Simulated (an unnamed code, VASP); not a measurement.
# HfN in two plane-wave programs

Wanted: the spread between two codes on one cell, functional and k mesh. The cell is taken from a series of runs on this material, whose earlier steps may have relaxed, scaled, displaced or heated it; both programs get it as it stands.

Main program and level: unnamed code; plane waves, with VASP 6.6.1 beside it; LDA.

## 1. The structure

Symmetry: Immm, No. 71, orthorhombic system. Conventional cell: a = 3.130 Å, b = 3.223 Å, c = 4.460 Å, α = 90.00°, β = 90.00°, γ = 90.00°. Nearest to N lie 6 Hf at 2.23 to 2.25 Å. Nearest to Hf lie 6 N at 2.23 to 2.25 Å. Farther neighbours and most contacts between anions are not listed.

## 2. VASP: zone-centre phonons, LDA

Second derivatives magnify differences that forces hide, and they need a tight electronic threshold.

Lines of VASP's logs that name or quote its potential files are left out.

File INCAR:

```
SYSTEM = HfN
PREC = Accurate
ENCUT = 600
EDIFF = 1E-08
NELM = 120
ISMEAR = 1
SIGMA = 0.2
LREAL = .FALSE.
ALGO = Normal
GGA = CA
NBANDS = 13
LASPH = .TRUE.
LORBIT = 11
LWAVE = .FALSE.
LCHARG = .FALSE.
ISIF = 2
IBRION = 8
GGA_COMPAT = .FALSE.
KPAR = 2
```

File POSCAR:

```
HfN
1.0
    0.0328199603      2.2459306840      2.2298485746
    2.2459306840      0.0328199603      2.2298485746
    2.2787506443      2.2787506443      0.0000000000
N Hf
1 1
Direct
    0.5000000000      0.5000000000      0.5000000000
    0.0000000000      0.0000000000      0.0000000000
```

File KPOINTS:

```
Automatic mesh
0
Gamma
16 16 16
0 0 0
```

Potentials, in the order of the species: N and Hf_pv (LDA family, release 64).

Command:

```
$ mpirun -np 2 vasp_std
```

Numbers of over 12 decimals in the logs are rounded to 6 here.

The program printed:

```text
[banner, memory and clock lines left out]
running    2 mpi-ranks, on    1 nodes
 distrk:  each k-point on    1 cores,    2 groups
 distr:  one band on    1 cores,    1 groups

 POSCAR found type information on POSCAR N Hf
 POSCAR found :  2 types and       2 ions
 LDA part: xc-table for (Slater(with rela. corr.)+CA(PZ))
 , standard interpolation
 POSCAR, INCAR and KPOINTS ok, starting setup
 FFT: planning ... GRIDC
 FFT: planning ... GRID_SOFT
 FFT: planning ... GRID
 WAVECAR not read
 entering main loop
       N       E                     dE             d eps       ncg     rms          rms(c)
DAV:   1     0.408062982971E+02    0.40806E+02   -0.86508E+03 16154   0.122E+03
DAV:   2    -0.246960018565E+02   -0.65502E+02   -0.61345E+02 21090   0.252E+02
DAV:   3    -0.268328757131E+02   -0.21369E+01   -0.21212E+01 19790   0.361E+01
DAV:   4    -0.268427480827E+02   -0.98724E-02   -0.98625E-02 17725   0.284E+00
DAV:   5    -0.268428198212E+02   -0.71738E-04   -0.71735E-04 19392   0.204E-01    0.527E+01
DAV:   6    -0.240010543424E+02    0.28418E+01   -0.95432E+00 17531   0.238E+01    0.446E+01
DAV:   7    -0.238951248076E+02    0.10593E+00   -0.49115E-01 18144   0.571E+00    0.274E+01
DAV:   8    -0.238653139993E+02    0.29811E-01   -0.11122E-01 19181   0.292E+00    0.542E+00
DAV:   9    -0.238599032349E+02    0.54108E-02   -0.19618E-02 18506   0.109E+00    0.192E+00
DAV:  10    -0.238596284091E+02    0.27483E-03   -0.15326E-03 19239   0.358E-01    0.299E-01
DAV:  11    -0.238595932448E+02    0.35164E-04   -0.11530E-04 18634   0.105E-01    0.175E-02
DAV:  12    -0.238595935073E+02   -0.26249E-06   -0.70855E-06 20004   0.244E-02    0.287E-03
DAV:  13    -0.238595934809E+02    0.26336E-07   -0.82593E-08 18843   0.283E-03    0.549E-03
DAV:  14    -0.238595934802E+02    0.73442E-09   -0.11126E-08 12405   0.965E-04
   1 F= -.23859593E+02 E0= -.23859585E+02  d E =-.256068E-04
 Linear response reoptimize wavefunctions to high precision
DAV:   1    -0.238595934799E+02    0.26876E-09   -0.10221E-09 13231   0.318E-04
DAV:   2    -0.238595934799E+02    0.43201E-11   -0.13830E-10  8548   0.103E-04
 Linear response DOF=           4
 Linear response progress:
  Degree of freedom:   1/  4
       N       E                     dE             d eps       ncg     rms          rms(c)
RMM:   1    -0.229242159808E+00   -0.22924E+00    0.16445E-01 62448   0.297E+00
RMM:   2    -0.227407557566E+00    0.18346E-02   -0.38013E-03 45014   0.454E-01    0.619E-01
RMM:   3    -0.228286719003E+00   -0.87916E-03   -0.55519E-04 40404   0.146E-01    0.340E-01
RMM:   4    -0.229741741187E+00   -0.14550E-02   -0.44924E-04 40473   0.131E-01    0.465E-02
RMM:   5    -0.229703031295E+00    0.38710E-04   -0.12951E-05 48681   0.263E-02    0.180E-02
RMM:   6    -0.229672006467E+00    0.31025E-04   -0.68975E-07 49197   0.516E-03    0.121E-02
RMM:   7    -0.229663491000E+00    0.85155E-05   -0.94125E-08 49956   0.190E-03    0.555E-03
RMM:   8    -0.229664724375E+00   -0.12334E-05   -0.46332E-09 53747   0.380E-04    0.110E-03
RMM:   9    -0.229665838400E+00   -0.11140E-05   -0.30791E-09 52804   0.107E-04    0.122E-04
RMM:  10    -0.229665868065E+00   -0.29665E-07    0.54176E-09 55834   0.217E-05    0.757E-05
RMM:  11    -0.229665829918E+00    0.38147E-07   -0.22174E-10 52943   0.745E-06    0.177E-05
RMM:  12    -0.229665838485E+00   -0.85669E-08   -0.67735E-09 46959   0.341E-06    0.549E-06
 first order change of Fermi-energy  -0.62846E-04
 force on displaced ion       1 direction 1 : -12.066   0.142   0.000
 Linear response progress:
  Degree of freedom:   2/  4
       N       E                     dE             d eps       ncg     rms          rms(c)
RMM:   1    -0.229901114703E+00   -0.22990E+00    0.16591E-01 34695   0.298E+00
RMM:   2    -0.227944780817E+00    0.19563E-02   -0.39063E-03 25392   0.458E-01    0.665E-01
RMM:   3    -0.228831036184E+00   -0.88626E-03   -0.57418E-04 22792   0.148E-01    0.365E-01
RMM:   4    -0.230309566512E+00   -0.14785E-02   -0.45702E-04 22650   0.132E-01    0.488E-02
RMM:   5    -0.230276550095E+00    0.33016E-04   -0.12911E-05 27288   0.264E-02    0.189E-02
RMM:   6    -0.230240798784E+00    0.35751E-04   -0.77370E-07 27157   0.568E-03    0.122E-02
RMM:   7    -0.230232436701E+00    0.83621E-05   -0.92313E-08 27642   0.199E-03    0.570E-03
RMM:   8    -0.230232221527E+00    0.21517E-06   -0.43685E-09 29778   0.374E-04    0.196E-03
RMM:   9    -0.230233489274E+00   -0.12677E-05   -0.55703E-09 29497   0.125E-04    0.454E-05
RMM:  10    -0.230233718820E+00   -0.22955E-06    0.32226E-09 30049   0.307E-05    0.120E-04
RMM:  11    -0.230233664628E+00    0.54192E-07    0.56789E-09 29569   0.984E-06    0.568E-06
RMM:  12    -0.230233675938E+00   -0.11309E-07   -0.87912E-09 27681   0.422E-06    0.262E-06
RMM:  13    -0.230233674382E+00    0.15552E-08   -0.26662E-09 17949   0.264E-06    0.179E-06
 first order change of Fermi-energy  -0.25711E-03
 force on displaced ion       1 direction 3 :  -0.000  -0.000 -13.010
 Linear response progress:
  Degree of freedom:   3/  4
       N       E                     dE             d eps       ncg     rms          rms(c)
RMM:   1    -0.206755949551E+00   -0.20676E+00    0.34526E+00 32799   0.113E+01
RMM:   2    -0.203525006449E+00    0.32309E-02   -0.26146E-02 43566   0.118E+00    0.619E-01
RMM:   3    -0.203035755142E+00    0.48925E-03   -0.66507E-04 53034   0.130E-01    0.324E-01
RMM:   4    -0.202580166018E+00    0.45559E-03   -0.69173E-05 58167   0.526E-02    0.147E-01
RMM:   5    -0.202317038736E+00    0.26313E-03   -0.13756E-05 60904   0.237E-02    0.153E-02
RMM:   6    -0.202331087544E+00   -0.14049E-04   -0.29167E-06 57619   0.970E-03    0.109E-02
RMM:   7    -0.202331728867E+00   -0.64132E-06    0.61526E-06 62754   0.211E-03    0.873E-03
RMM:   8    -0.202331393752E+00    0.33512E-06   -0.67214E-07 63834   0.654E-04    0.172E-03
RMM:   9    -0.202331237025E+00    0.15673E-06   -0.17851E-06 66033   0.232E-04    0.356E-04
RMM:  10    -0.202331317821E+00   -0.80797E-07   -0.13630E-06 65671   0.826E-05    0.924E-05
RMM:  11    -0.202331350951E+00   -0.33130E-07   -0.68718E-07 63594   0.365E-05    0.156E-05
RMM:  12    -0.202331351526E+00   -0.57405E-09   -0.36263E-07 62685   0.186E-05    0.165E-05
RMM:  13    -0.202331353542E+00   -0.20166E-08   -0.18654E-07 48468   0.981E-06    0.136E-05
RMM:  14    -0.202331355129E+00   -0.15873E-08   -0.10120E-07 42586   0.604E-06    0.832E-06
RMM:  15    -0.202331356061E+00   -0.93153E-09   -0.54840E-08 41185   0.417E-06    0.359E-07
 first order change of Fermi-energy   0.35388E-04
 force on displaced ion       2 direction 1 : -12.066   0.140   0.000
 Linear response progress:
  Degree of freedom:   4/  4
       N       E                     dE             d eps       ncg     rms          rms(c)
RMM:   1    -0.206404679703E+00   -0.20640E+00    0.34909E+00 18859   0.113E+01
RMM:   2    -0.203029028905E+00    0.33757E-02   -0.26053E-02 24673   0.118E+00    0.657E-01
RMM:   3    -0.202503010723E+00    0.52602E-03   -0.67229E-04 29497   0.133E-01    0.349E-01
RMM:   4    -0.202014213700E+00    0.48880E-03   -0.77597E-05 32427   0.566E-02    0.151E-01
RMM:   5    -0.201756820709E+00    0.25739E-03   -0.13603E-05 33999   0.239E-02    0.168E-02
RMM:   6    -0.201771553187E+00   -0.14732E-04   -0.14724E-06 32034   0.103E-02    0.118E-02
RMM:   7    -0.201772448324E+00   -0.89514E-06    0.23074E-06 34670   0.221E-03    0.960E-03
RMM:   8    -0.201772162361E+00    0.28596E-06   -0.22859E-06 35615   0.665E-04    0.356E-03
RMM:   9    -0.201771913950E+00    0.24841E-06   -0.26412E-06 36251   0.288E-04    0.327E-04
RMM:  10    -0.201772006298E+00   -0.92348E-07   -0.20045E-06 35908   0.944E-05    0.134E-04
RMM:  11    -0.201772052036E+00   -0.45738E-07   -0.88626E-07 36514   0.427E-05    0.428E-06
RMM:  12    -0.201772058857E+00   -0.68213E-08   -0.50962E-07 33988   0.194E-05    0.150E-05
RMM:  13    -0.201772063922E+00   -0.50656E-08   -0.24704E-07 27272   0.103E-05    0.129E-05
RMM:  14    -0.201772064444E+00   -0.52187E-09   -0.14221E-07 23236   0.628E-06    0.112E-05
RMM:  15    -0.201772065762E+00   -0.13176E-08   -0.76815E-08 23167   0.439E-06    0.115E-06
 first order change of Fermi-energy   0.36863E-03
 force on displaced ion       2 direction 3 :   0.000   0.000 -13.010
 Linear response finished
```

From OUTCAR (step 2):

```text
ion  position               nearest neighbor table
   1  0.500  0.500  0.500-   2 2.23   2 2.23   2 2.25   2 2.25   2 2.25   2 2.25
   2  0.000  0.000  0.000-   1 2.23   1 2.23   1 2.25   1 2.25   1 2.25   1 2.25

  LATTYP: Found a body centered orthorhombic cell.
 ALAT       =     3.1298112005
 B/A-ratio  =     1.0296595737
 C/A-ratio  =     1.4249093199

 Subroutine GETGRP returns: Found  8 space group operations
 (whereof  8 operations were pure point group operations)

The static configuration has the point symmetry D_2h.

 Found    621 irreducible k-points:

   k-points           NKPTS =    621   k-points in BZ     NKDIM =    621   number of bands    NBANDS=     13

   dimension x,y,z NGX =    28 NGY =   28 NGZ =   28
   dimension x,y,z NGXF=    56 NGYF=   56 NGZF=   56

   ENCUT  =  600.0 eV  44.10 Ry    6.64 a.u.   6.32  6.32  6.44*2*pi/ulx,y,z

   NELECT =      15.0000    total number of electrons

 k-points in reciprocal lattice and weights: Automatic mesh
   0.00000000  0.00000000  0.00000000       0.000
   0.06250000 -0.00000000  0.00000000       0.001
   0.12500000 -0.00000000  0.00000000       0.001
   0.18750000 -0.00000000  0.00000000       0.001
   0.25000000 -0.00000000  0.00000000       0.001
   0.31250000  0.00000000  0.00000000       0.001
   0.37500000 -0.00000000  0.00000000       0.001
   0.43750000 -0.00000000  0.00000000       0.001
   0.50000000 -0.00000000  0.00000000       0.000
[...]
0.25000000  0.25000000  0.50000000       0.000
  -0.25000000  0.25000000  0.50000000       0.000

 average (electrostatic) potential at core
       1 -61.1040       2 -34.6602

  Total       -0.7065002     -0.7065002     -0.1829181     -0.5281470      0.0000000      0.0000000
  in kB      -50.3289173    -50.3289173    -13.0305287    -37.6235759      0.0000000      0.0000000
  external PRESSURE =     -37.8961211 kB  Pullay stress =       0.0000000 kB

  energy-cutoff  :      600.00
  volume of cell :       22.49
      direct lattice vectors                 reciprocal lattice vectors
     0.032819960  2.245930684  2.229848575    -0.225926337  0.225926337  0.224230473
     2.245930684  0.032819960  2.229848575     0.225926337 -0.225926337  0.224230473
     2.278750644  2.278750644  0.000000000     0.219418479  0.219418479 -0.224230473

 POSITION                                       TOTAL-FORCE (eV/Angst)
 -----------------------------------------------------------------------------------
      2.27875      2.27875      2.22985        -0.000000      0.000000      0.000000
      0.00000      0.00000      0.00000         0.000000     -0.000000      0.000000
 -----------------------------------------------------------------------------------
    total drift:                                0.000000      0.000000      0.000000

 Eigenvectors and eigenvalues of the dynamical matrix
 ----------------------------------------------------

   1 f  =   15.650032 THz    98.332050 2PiTHz  522.028870 cm-1    64.723302 meV
             X         Y         Z           dx          dy          dz
      2.278751  2.278751  2.229849     0.000000    0.000000    0.962948
      0.000000  0.000000  0.000000     0.000000    0.000000   -0.269688

   2 f  =   15.159317 THz    95.248796 2PiTHz  505.660376 cm-1    62.693868 meV
             X         Y         Z           dx          dy          dz
      2.278751  2.278751  2.229849     0.680908   -0.680908    0.000000
      0.000000  0.000000  0.000000    -0.190695    0.190695    0.000000

   3 f  =   14.982585 THz    94.138360 2PiTHz  499.765254 cm-1    61.962966 meV
             X         Y         Z           dx          dy          dz
      2.278751  2.278751  2.229849    -0.680903   -0.680903    0.000000
      0.000000  0.000000  0.000000     0.190713    0.190713    0.000000

   4 f/i=    0.000123 THz     0.000771 2PiTHz    0.004093 cm-1     0.000507 meV
             X         Y         Z           dx          dy          dz
      2.278751  2.278751  2.229849     0.000000    0.000000   -0.269688
      0.000000  0.000000  0.000000     0.000000    0.000000   -0.962948

   5 f/i=    0.000188 THz     0.001180 2PiTHz    0.006267 cm-1     0.000777 meV
             X         Y         Z           dx          dy          dz
      2.278751  2.278751  2.229849    -0.190699    0.190692    0.000000
      0.000000  0.000000  0.000000    -0.680920    0.680896    0.000000

   6 f/i=    0.000193 THz     0.001211 2PiTHz    0.006432 cm-1     0.000797 meV
             X         Y         Z           dx          dy          dz
      2.278751  2.278751  2.229849    -0.190709   -0.190716    0.000000
      0.000000  0.000000  0.000000    -0.680891   -0.680915    0.000000

 ELASTIC MODULI CONTR FROM IONIC RELAXATION (kBar)
 Direction    XX          YY          ZZ          XY          YZ          ZX
 --------------------------------------------------------------------------------
 XX           0.0000      0.0000      0.0000      0.0000      0.0000      0.0000
 YY           0.0000      0.0000      0.0000      0.0000      0.0000      0.0000
 ZZ           0.0000      0.0000      0.0000      0.0000      0.0000      0.0000
 XY           0.0000      0.0000      0.0000      0.0000      0.0000      0.0000
 YZ           0.0000      0.0000      0.0000      0.0000      0.0000      0.0000
 ZX           0.0000      0.0000      0.0000      0.0000      0.0000      0.0000
 --------------------------------------------------------------------------------
```

[end of part 1 of 2]

[Lines on the potential files, build, host, timing and source positions are cut from VASP's logs without a mark.]

[Logs are printed without paths, hosts, clocks, repeated set-up lines and the standing remarks that a program may print on its own settings, such as how far it seeks lower states.]

[Hosts, paths, dates, database ids (printed as entryN), source tags and the programs' standing remarks are cut or masked in the printed files.]

[VASP runs that did not converge can be left out without a line of their own.]
